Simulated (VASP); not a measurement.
# HgPd (P4/mmm) in VASP: further runs

Runs on HgPd. Level: PBEsol. Tasks: relaxation of shape and atoms at fixed volume.

All numbers are computed with VASP 6.6.1; they aren't measurements. Logs are shortened: lines on timing, memory, paths and dates and some standing lists are left out, and cuts for length are marked.

## Step 1: The cell of the first run

The structure is tetragonal, space group P4/mmm (No. 123). Conventional cell: a = 2.884 Å, b = 2.884 Å, c = 3.586 Å, α = 90.00°, β = 90.00°, γ = 90.00°. Within 3.6 Å of Hg (site symmetry 4/mmm) lie 8 Pd at 2.72 Å and 6 Hg at 2.88 to 3.59 Å. Pd (site symmetry 4/mmm) has 8 Hg at 2.72 Å and 6 Pd at 2.88 to 3.59 Å within 3.6 Å.

## Step 2: Relaxation of shape and atoms at fixed volume, PBEsol (14.91 Å³/atom)

INCAR

```
SYSTEM = HgPd
PREC = Accurate
ENCUT = 600
EDIFF = 1E-6
ISMEAR = 0
SIGMA = 0.1
LREAL = .FALSE.
LASPH = .TRUE.
NELM = 60
ALGO = Fast
ISIF = 4
LWAVE = .FALSE.
LCHARG = .FALSE.
GGA = PS
IBRION = 2
NSW = 50
EDIFFG = -0.01
```

KPOINTS

```
regular mesh
0
G
  14 14 12
  0 0 0
```

POSCAR

```
HgPd
1.0
    2.8839226989      0.0000000000      0.0000000000
    0.0000000000      2.8839226989      0.0000000000
    0.0000000000      0.0000000000      3.5862434198
Hg Pd
1 1
Direct
    0.0000000000      0.0000000000      0.0000000000
    0.5000000000      0.5000000000      0.5000000000
```

Potentials or basis: VASP PAW PBE potentials, release 64 (Hg, Pd).

On the command line:

```
cat potpaw_PBE.64/Hg/POTCAR potpaw_PBE.64/Pd/POTCAR > POTCAR
mpirun -np 1 vasp_std > vasp.out
```

OUTCAR:

```text
SYSTEM = HgPd
   PREC = Accurate
   ENCUT = 600
   EDIFF = 1E-6
   ISMEAR = 0
   LREAL = .FALSE.
   LASPH = .TRUE.
   NELM = 60
   ISIF = 4
   GGA = PS
   IBRION = 2
   NSW = 50
   EDIFFG = -0.01

 ion  position               nearest neighbor table
   1  0.000  0.000  0.000-   2 2.72   2 2.72   2 2.72   2 2.72   2 2.72   2 2.72   2 2.72   2 2.72

   2  0.500  0.500  0.500-   1 2.72   1 2.72   1 2.72   1 2.72   1 2.72   1 2.72   1 2.72   1 2.72

  LATTYP: Found a simple tetragonal cell.
 ALAT       =     2.8839226989
 C/A-ratio  =     1.2435296623

  Lattice vectors:

 A1 = (   2.8839226989,   0.0000000000,   0.0000000000)
 A2 = (   0.0000000000,   2.8839226989,   0.0000000000)
 A3 = (   0.0000000000,   0.0000000000,   3.5862434198)

Analysis of symmetry for initial positions (statically):
=====================================================================
 Subroutine PRICEL returns:
 Original cell was already a primitive cell.

 Routine SETGRP: Setting up the symmetry group for a
 simple tetragonal supercell.

 Subroutine GETGRP returns: Found 16 space group operations
 (whereof 16 operations were pure point group operations)
 out of a pool of 16 trial point group operations.

The static configuration has the point symmetry D_4h.

Analysis of symmetry for dynamics (positions and initial velocities):
=====================================================================
 Subroutine PRICEL returns:
 Original cell was already a primitive cell.

 Routine SETGRP: Setting up the symmetry group for a
 simple tetragonal supercell.

 Subroutine GETGRP returns: Found 16 space group operations
 (whereof 16 operations were pure point group operations)
 out of a pool of 16 trial point group operations.

The dynamic configuration has the point symmetry D_4h.

 Subroutine INISYM returns: Found 16 space group operations
 (whereof 16 operations are pure point group operations),
 and found     1 'primitive' translations

----------------------------------------------------------------------------------------

                                     Primitive cell

  volume of cell :      29.8268

  direct lattice vectors                    reciprocal lattice vectors
     2.883922699  0.000000000  0.000000000     0.346749932  0.000000000  0.000000000
     0.000000000  2.883922699  0.000000000     0.000000000  0.346749932  0.000000000
     0.000000000  0.000000000  3.586243420     0.000000000  0.000000000  0.278843314

  length of vectors
     2.883922699  2.883922699  3.586243420     0.346749932  0.346749932  0.278843314

  position of ions in fractional coordinates (direct lattice)
     0.000000000  0.000000000  0.000000000
     0.500000000  0.500000000  0.500000000

  ion indices of the primitive-cell ions
   primitive index   ion index
                 1           1
                 2           2

----------------------------------------------------------------------------------------

 KPOINTS: regular mesh

Automatic generation of k-mesh.
 Grid dimensions read from file:
 generate k-points for:   14   14   12

 Generating k-lattice:

  Cartesian coordinates                     Fractional coordinates (reciprocal lattice)
     0.024767852  0.000000000  0.000000000     0.071428571  0.000000000  0.000000000
     0.000000000  0.024767852  0.000000000     0.000000000  0.071428571  0.000000000
     0.000000000  0.000000000  0.023236943     0.000000000  0.000000000  0.083333333

  Length of vectors
     0.024767852  0.024767852  0.023236943

  Shift w.r.t. Gamma in fractional coordinates (k-lattice)
     0.000000000  0.000000000  0.000000000

 Subroutine IBZKPT returns following result:
 ===========================================

 Found    252 irreducible k-points:

 Following reciprocal coordinates:
            Coordinates               Weight
  0.000000  0.000000  0.000000      1.000000
  0.071429  0.000000  0.000000      4.000000
  0.142857  0.000000  0.000000      4.000000
  0.214286  0.000000  0.000000      4.000000
  0.285714  0.000000  0.000000      4.000000
  0.357143  0.000000  0.000000      4.000000
[... 16 lines left out ...]
  0.285714  0.214286  0.000000      8.000000
  0.357143  0.214286  0.000000      8.000000
 [... further k-points ...]
   k-points           NKPTS =    252   k-points in BZ     NKDIM =    252   number of bands    NBANDS=     15
   number of dos      NEDOS =    301   number of ions     NIONS =      2
   total plane-waves  NPLWV =  17280
   dimension x,y,z NGX =    24 NGY =   24 NGZ =   30
   dimension x,y,z NGXF=    48 NGYF=   48 NGZF=   60
   ions per type =               1   1
   NGX,Y,Z   is equivalent  to a cutoff of  13.83, 13.83, 13.91 a.u.
   NGXF,Y,Z  is equivalent  to a cutoff of  27.67, 27.67, 27.81 a.u.
 SYSTEM =  HgPd
   PREC   = accura    normal or accurate (medium, high low for compatibility)
   ISTART =      0    job   : 0-new  1-cont  2-samecut
   ICHARG =      2    charge: 1-file 2-atom 10-const
   ISPIN  =      1    spin polarized calculation?
   LNONCOLLINEAR =      F non collinear calculations
   LSORBIT =      F    spin-orbit coupling
   LASPH  =      T    aspherical Exc in radial PAW
   ENCUT  =  600.0 eV  44.10 Ry    6.64 a.u.   5.76  5.76  7.16*2*pi/ulx,y,z
   NELM   =     60;   NELMIN=  2; NELMDL= -5     # of ELM steps
   EDIFF  = 0.1E-05   stopping-criterion for ELM
   LREAL  =      F    real-space projection
   EDIFFG = -.1E-01   stopping-criterion for IOM
   NSW    =     50    number of steps for IOM
   IBRION =      2    ionic relax: 0-MD 1-quasi-New 2-CG
   NFREE  =      1    steps in history (QN), initial steepest desc. (CG)
   ISIF   =      4    stress and relaxation
   ISYM   =      2    0-nonsym 1-usesym 2-fastsym
   POTIM  = 0.5000    time-step for ionic-motion
   TEBEG  =    0.0;   TEEND  =   0.0 temperature during run
   PSTRESS=    0.0 pullay stress
   NELECT =      22.0000    total number of electrons
   NUPDOWN=      -1.0000    fix difference up-down
   EMIN   =  10.00;   EMAX   =-10.00  energy-range for DOS
   EFERMI =   0.00;   METHOD = LEGACY
   ISMEAR =     0;   SIGMA  =   0.10  broadening in eV -4-tet -1-fermi 0-gaus
   EFERMI_NEDOS =   21; number of points for ismear=-14 and -15
   IALGO  =     68    algorithm
   IMIX   =      4    mixing-type and parameters
     AMIX     =   0.40;   BMIX     =  1.00
     AMIX_MAG =   1.60;   BMIX_MAG =  1.00
  volume/ion in A,a.u.               =      14.91       100.64
  Fermi-wavevector in a.u.,A,eV,Ry     =   1.479154  2.795196 29.768140  2.187897
  Thomas-Fermi vector in A             =   2.593347
   LORBIT       =      0    0 simple, 1 ext, 2 COOP (PROOUT), +10 PAW based schemes
   GGA     = PS    functional components
   LHFCALC =     F    Hartree Fock is set to
   AEXX    =    0.0000 exact exchange contribution
   IVDW    =     0    specifies the selected vdW correction
   LEPSILON=     F    determine dielectric tensor
   LRPA    =     F    only Hartree local field effects (RPA)
 conjugate gradient relaxation of ions
 non-spin polarized calculation
 RMM-DIIS sequential band-by-band and
 Gauss-broadening in eV      SIGMA  =   0.10
  energy-cutoff  :      600.00
  volume of cell :       29.83
 maximum number of plane-waves:      1032
 NGX is ok and might be reduce to    24
   NGX = 11   NGY = 11   NGZ = 15

--------------------------------------- Ionic step        1  -------------------------------------------

 number of electron      22.0000000 magnetization

 Free energy of the ion-electron system (eV)
  ---------------------------------------------------
  ext. energy  EPLUGINS =         0.00000000
  ---------------------------------------------------
  free energy    TOTEN  =        -6.64798630 eV

  energy without entropy =       -6.64639361  energy(sigma->0) =       -6.64718995

------------------------ aborting loop because EDIFF is reached ----------------------------------------

  FORCE on cell =-STRESS in cart. coord.  units (eV):
  Direction    XX          YY          ZZ          XY          YZ          ZX
  --------------------------------------------------------------------------------------
  -------------------------------------------------------------------------------------
  Total        5.4143943      5.4143943      5.4644556      0.0000000      0.0000000      0.0000000
  in kB      290.8395538    290.8395538    293.5286422      0.0000000      0.0000000      0.0000000
  external PRESSURE =     291.7359166 kB  Pullay stress =       0.0000000 kB
[... 57 lines left out ...]
  energy  without entropy=       -6.6464450461  energy(sigma->0) =       -6.64723347

--------------------------------------- Ionic step        3  -------------------------------------------

 number of electron      22.0000000 magnetization

 Free energy of the ion-electron system (eV)
  ---------------------------------------------------
  ext. energy  EPLUGINS =         0.00000000
  ---------------------------------------------------
  free energy    TOTEN  =        -6.64806795 eV

  energy without entropy =       -6.64654211  energy(sigma->0) =       -6.64730503

 E-fermi :   8.5678     XC(G=0): -13.5028

 val. band max:        8.5195914327   @ k =   0.3571   0.1429   0.5000
 cond. band min:       8.5758783995   @ k =   0.5000   0.4286   0.0000
 fundamental gap:      0.0562869668
 Fermi energy:         8.5677858583

 k-point     1 :       0.0000    0.0000    0.0000
  band No.  band energies     occupation
      1      -2.4893      2.00000
      2      -0.9944      2.00000
      3      -0.6654      2.00000
      4       1.0898      2.00000
      5       1.0898      2.00000
      6       1.8238      2.00000
      7       4.5557      2.00000
      8       5.4643      2.00000
      9       6.9637      2.00000
     10       6.9637      2.00000
     11       7.0965      2.00000
     12      10.8214      0.00000
     13      17.4415      0.00000
     14      17.4415      0.00000
     15      18.0248      0.00000
[... 397 lines left out ...]
 k-point    24 :       0.3571    0.2143    0.0000
  band No.  band energies     occupation
      1      -0.1983      2.00000
      2       0.1461      2.00000
      3       0.1530      2.00000
      4       0.5510      2.00000
      5       0.6907      2.00000
      6       2.3259      2.00000
      7       5.2952      2.00000
      8       5.3722      2.00000
      9       5.5391      2.00000
     10       6.3542      2.00000
     11       6.7031      2.00000
     12      10.8673      0.00000
     13      16.4310      0.00000
     14      17.2910      0.00000
     15      19.3584      0.00000

 [... further k-points ...]
[... 5 lines left out ...]
  --------------------------------------------------------------------------------------
  -------------------------------------------------------------------------------------
  Total        5.4097428      5.4097428      5.4126524      0.0000000      0.0000000      0.0000000
  in kB      290.5896912    290.5896912    290.7459829      0.0000000      0.0000000      0.0000000
  external PRESSURE =     290.6417884 kB  Pullay stress =       0.0000000 kB
[... 17 lines left out ...]
  FREE ENERGIE OF THE ION-ELECTRON SYSTEM (eV)
  ---------------------------------------------------
  free  energy   TOTEN  =        -6.6480679545 eV

  energy  without entropy=       -6.6465421074  energy(sigma->0) =       -6.64730503

 reached required accuracy - stopping structural energy minimisation
```

Run time: 57 s. Hardware: 1 thread of Intel Xeon 6975P-C (Granite Rapids), shared host; peak memory 0.28 GiB.

Results:

```
Free energy               : -6.6481 eV
Energy gained by relaxing : 0.0 meV/atom
Ionic steps               : 3
Pressure after relaxing   : 29.1 GPa
Band gap on the k mesh    : zero (bands 11 and 12 overlap by 4.57 eV)
```

Final structure:
```yaml
crystal:
  lattice:
    - [2.87929, 0.00000, 0.00000]
    - [0.00000, 2.87929, 0.00000]
    - [0.00000, 0.00000, 3.59780]
  atoms:
    - { symbol: Hg, position: [0.00000, 0.00000, 0.00000] }
    - { symbol: Pd, position: [0.50000, 0.50000, 0.50000] }
```

Caveat: the PAW data sets were made with another functional, which shifts forces and pressure a little; spin-orbit coupling is left out, which moves the levels of the heavy elements.

## Step 3: Relaxation of shape and atoms at fixed volume, PBEsol (15.42 Å³/atom)

This run uses another cell than the first one, of 15.42 Å³/atom.

INCAR

```
PREC = Accurate
ENCUT = 600
EDIFF = 1E-6
ISMEAR = 0
SIGMA = 0.1
LREAL = False
LASPH = True
NELM = 100
ALGO = Fast
ISIF = 4
LWAVE = False
LCHARG = False
GGA = PS
IBRION = 2
NSW = 50
EDIFFG = -0.01
```

KPOINTS

```
Automatic mesh
0
Gamma
  14 14 12
```

POSCAR

```
HgPd
1.0
    2.9163290372      0.0000000000      0.0000000000
    0.0000000000      2.9163290372      0.0000000000
    0.0000000000      0.0000000000      3.6265416627
Hg Pd
1 1
Direct
    0.0000000000      0.0000000000      0.0000000000
    0.5000000000      0.5000000000      0.5000000000
```

Potentials or basis: VASP PAW PBE potentials, release 64 (Hg, Pd).

On the command line:

```
cat potpaw_PBE.64/Hg/POTCAR potpaw_PBE.64/Pd/POTCAR > POTCAR
mpirun -np 1 vasp_std > vasp.out
```

OUTCAR:

```text
PREC = Accurate
   ENCUT = 600
   EDIFF = 1E-6
   ISMEAR = 0
   LREAL = False
   LASPH = True
   NELM = 100
   ISIF = 4
   GGA = PS
   IBRION = 2
   NSW = 50
   EDIFFG = -0.01

 ion  position               nearest neighbor table
   1  0.000  0.000  0.000-   2 2.75   2 2.75   2 2.75   2 2.75   2 2.75   2 2.75   2 2.75   2 2.75

   2  0.500  0.500  0.500-   1 2.75   1 2.75   1 2.75   1 2.75   1 2.75   1 2.75   1 2.75   1 2.75

  LATTYP: Found a simple tetragonal cell.
 ALAT       =     2.9163290372
 C/A-ratio  =     1.2435296623

  Lattice vectors:

 A1 = (   2.9163290372,   0.0000000000,   0.0000000000)
 A2 = (   0.0000000000,   2.9163290372,   0.0000000000)
 A3 = (   0.0000000000,   0.0000000000,   3.6265416627)

Analysis of symmetry for initial positions (statically):
=====================================================================
 Subroutine PRICEL returns:
 Original cell was already a primitive cell.

 Routine SETGRP: Setting up the symmetry group for a
 simple tetragonal supercell.

 Subroutine GETGRP returns: Found 16 space group operations
 (whereof 16 operations were pure point group operations)
 out of a pool of 16 trial point group operations.

The static configuration has the point symmetry D_4h.
[... 173 lines left out ...]
  in kB      198.7583798    198.7583798    200.8489028      0.0000000      0.0000000      0.0000000
  external PRESSURE =     199.4552208 kB  Pullay stress =       0.0000000 kB
[... 59 lines left out ...]
--------------------------------------- Ionic step        3  -------------------------------------------

 number of electron      22.0000005 magnetization

 Free energy of the ion-electron system (eV)
  ---------------------------------------------------
  ext. energy  EPLUGINS =         0.00000000
  ---------------------------------------------------
  free energy    TOTEN  =        -6.80286504 eV

  energy without entropy =       -6.80124191  energy(sigma->0) =       -6.80205347

 E-fermi :   8.0697     XC(G=0): -13.2983

 val. band max:        8.0646889396   @ k =   0.1429   0.1429   0.3333
 cond. band min:       8.1102124617   @ k =   0.5000   0.4286   0.0000
 fundamental gap:      0.0455235222
 Fermi energy:         8.0697031680

 k-point     1 :       0.0000    0.0000    0.0000
  band No.  band energies     occupation
      1      -2.6423      2.00000
      2      -1.2153      2.00000
      3      -0.8856      2.00000
      4       0.7437      2.00000
      5       0.7437      2.00000
      6       1.4155      2.00000
      7       4.2294      2.00000
      8       5.0625      2.00000
      9       6.4954      2.00000
     10       6.4954      2.00000
     11       6.6391      2.00000
     12      10.3563      0.00000
     13      16.8123      0.00000
     14      16.8123      0.00000
[... 401 lines left out ...]
      2      -0.1362      2.00000
      3      -0.1195      2.00000
      4       0.2394      2.00000
      5       0.3738      2.00000
      6       1.9737      2.00000
      7       4.9359      2.00000
      8       4.9992      2.00000
      9       5.1398      2.00000
     10       5.9354      2.00000
     11       6.2438      2.00000
     12      10.2823      0.00000
     13      15.6842      0.00000
     14      16.5933      0.00000
     15      18.6289      0.00000

 [... further k-points ...]
[... 5 lines left out ...]
  --------------------------------------------------------------------------------------
  -------------------------------------------------------------------------------------
  Total        3.8199543      3.8199543      3.8236155      0.0000000     -0.0000000     -0.0000000
  in kB      198.4280375    198.4280375    198.6182171      0.0000000     -0.0000000     -0.0000000
  external PRESSURE =     198.4914307 kB  Pullay stress =       0.0000000 kB
[... 17 lines left out ...]
  FREE ENERGIE OF THE ION-ELECTRON SYSTEM (eV)
  ---------------------------------------------------
  free  energy   TOTEN  =        -6.8028650353 eV

  energy  without entropy=       -6.8012419105  energy(sigma->0) =       -6.80205347

 reached required accuracy - stopping structural energy minimisation
```

OSZICAR:

```text
N       E                     dE             d eps       ncg     rms          rms(c)
DAV:   1     0.164326220113E+03    0.16433E+03   -0.13367E+04  7672   0.167E+03
DAV:   2    -0.447999992525E+01   -0.16881E+03   -0.16221E+03  7693   0.363E+02
[... 17 lines left out ...]
   2 F= -.68028337E+01 E0= -.68019962E+01  d E =-.232275E-04
       N       E                     dE             d eps       ncg     rms          rms(c)
DAV:   1    -0.680339357649E+01   -0.55978E-03   -0.39694E-02  8148   0.177E+00    0.131E-01
RMM:   2    -0.680302605198E+01    0.36752E-03   -0.17354E-04  7560   0.127E-01    0.689E-02
RMM:   3    -0.680286570798E+01    0.16034E-03   -0.16388E-04  7560   0.107E-01    0.206E-02
RMM:   4    -0.680286484678E+01    0.86120E-06   -0.13848E-05  7428   0.343E-02    0.131E-02
RMM:   5    -0.680286503533E+01   -0.18854E-06   -0.21877E-06  4957   0.111E-02
   3 F= -.68028650E+01 E0= -.68020535E+01  d E =-.545380E-04
```

CONTCAR:

```text
HgPd
   1.00000000000000
     2.9125591769134735    0.0000000000000000    0.0000000000000000
     0.0000000000000000    2.9125591769134735    0.0000000000000000
     0.0000000000000001    0.0000000000000000    3.6359357401586614
  Hg              Pd
     1     1
Direct
     0.0000000000000000    0.0000000000000000    0.0000000000000000
     0.5000000000000000    0.5000000000000000    0.5000000000000000

  0.00000000E+00  0.00000000E+00  0.00000000E+00
  0.00000000E+00  0.00000000E+00  0.00000000E+00
```

Wall time 58 s (1 thread of Intel Xeon 6975P-C (Granite Rapids), shared host); peak memory 0.28 GiB.

What came out:

```yaml
Free_energy: -6.8029 eV
Energy_gained_by_relaxing: 0.0 meV/atom
Ionic_steps: 3
Pressure_after_relaxing: 19.8 GPa
Band_gap_on_the_k_mesh: zero (bands 11 and 12 overlap by 4.32 eV)
```

Final structure:
```yaml
crystal:
  lattice:
    - [2.91256, 0.00000, 0.00000]
    - [0.00000, 2.91256, 0.00000]
    - [0.00000, 0.00000, 3.63594]
  atoms:
    - { symbol: Hg, position: [0.00000, 0.00000, 0.00000] }
    - { symbol: Pd, position: [0.50000, 0.50000, 0.50000] }
```

Levels at points of the mesh, in eV from the Fermi level:
| k point | band 8 | band 9 | band 10 | band 11 | band 12 | band 13 | band 14 | band 15 |
| --- | --- | --- | --- | --- | --- | --- | --- | --- |
| (0.00, 0.00, 0.00) | -3.01 | -1.57 | -1.57 | -1.43 | 2.29 | 8.74 | 8.74 | 9.10 |
| (0.50, 0.00, 0.00) | -3.99 | -3.54 | -2.74 | -2.18 | 0.39 | 10.32 | 10.80 | 11.70 |
| (0.50, 0.50, 0.00) | -1.70 | -1.70 | -0.79 | -0.26 | -0.26 | 3.98 | 7.26 | 10.63 |
| (0.00, 0.00, 0.50) | -4.40 | -2.65 | -2.65 | -2.24 | -1.64 | 13.84 | 13.84 | 15.03 |
| (0.50, 0.00, 0.50) | -1.99 | -1.80 | -1.56 | -1.43 | -1.21 | 2.44 | 5.08 | 13.94 |
| (0.50, 0.50, 0.50) | -4.65 | -1.91 | -0.78 | 2.14 | 5.77 | 5.77 | 6.83 | 6.83 |

Caveat: the PAW data sets were made with another functional, which shifts forces and pressure a little; spin-orbit coupling is left out, which moves the levels of the heavy elements.

The gap in the log of VASP goes by the Fermi energy; the results here count the filled bands.